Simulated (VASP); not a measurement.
The system is SnF3.

```xyz
8
Lattice="0.0000 4.1605 4.1605 4.1605 0.0000 4.1605 4.1605 4.1605 0.0000" Properties=species:S:1:pos:R:3 pbc="T T T"
Sn    0.0000    0.0000    0.0000
Sn    4.1605    4.1605    4.1605
F     2.2966    4.1605    4.1605
F     4.1605    2.2966    4.1605
F     6.0244    4.1605    4.1605
F     4.1605    6.0244    4.1605
F     4.1605    4.1605    2.2966
F     4.1605    4.1605    6.0244
```

```yaml
Program: VASP 6.6.1
Task: relaxation of cell and atoms
Functional: PBE
Potentials_or_basis: VASP PAW PBE potentials, release 64 (Sn_d, F)
Cutoff: 520 eV
k_mesh: 6 × 6 × 6
Occupations: gaussian, width 0.03 eV
Spin: no spin polarisation
```

At the start: pressure 20.3 GPa; volume 18.00 Å³/atom.

Problem. How do energy, volume and symmetry change on relaxing?

Solution. Over 9 steps the energy falls by 209.4 meV/atom and the volume is 20.96 Å³/atom (+16.4 %); space group Fm-3m (No. 225, to 0.05 Å).

The path:
```csv
step,energy change (eV),largest force (eV/Å),pressure (GPa),volume (Å³)
1,0.0000,3.1713,20.28,144.03
2,0.2605,1.2484,-11.76,196.96
3,-1.6342,0.4409,-0.02,165.28
4,-1.6394,0.3589,0.56,164.30
5,-1.6402,0.3155,0.87,163.81
6,-1.6672,0.1910,0.10,166.35
7,-1.6735,0.0969,-0.43,168.29
8,-1.6744,0.0726,0.35,167.23
9,-1.6755,0.0011,0.01,167.68
```

Final structure:
```cif
data_structure
_symmetry_space_group_name_H-M 'P 1'
_symmetry_Int_Tables_number 1
_cell_length_a 6.1897
_cell_length_b 6.1897
_cell_length_c 6.1897
_cell_angle_alpha 60.000
_cell_angle_beta 60.000
_cell_angle_gamma 60.000
_cell_volume 167.68
loop_
_atom_site_label
_atom_site_type_symbol
_atom_site_fract_x
_atom_site_fract_y
_atom_site_fract_z
_atom_site_occupancy
Sn1 Sn 0.00000 0.00000 0.00000 1
Sn2 Sn 0.50000 0.50000 0.50000 1
F1 F 0.72939 0.27061 0.27061 1
F2 F 0.27061 0.72939 0.27061 1
F3 F 0.27061 0.72939 0.72939 1
F4 F 0.72939 0.27061 0.72939 1
F5 F 0.27061 0.27061 0.72939 1
F6 F 0.72939 0.72939 0.27061 1
```

Caveat: the volume moved by over 15 % at a fixed basis, so the end points are rough; the volume moved by +16 % from the deposited cell, more than functionals usually miss.

Run time: the PBE cell relaxation behind this (8 atoms in its input) took 4.4 min (wall time) on 2 MPI ranks of Intel Xeon Platinum 8488C (Sapphire Rapids). Launch command: `mpirun -np 2 vasp_std > vasp.out`. The host was shared with other jobs.
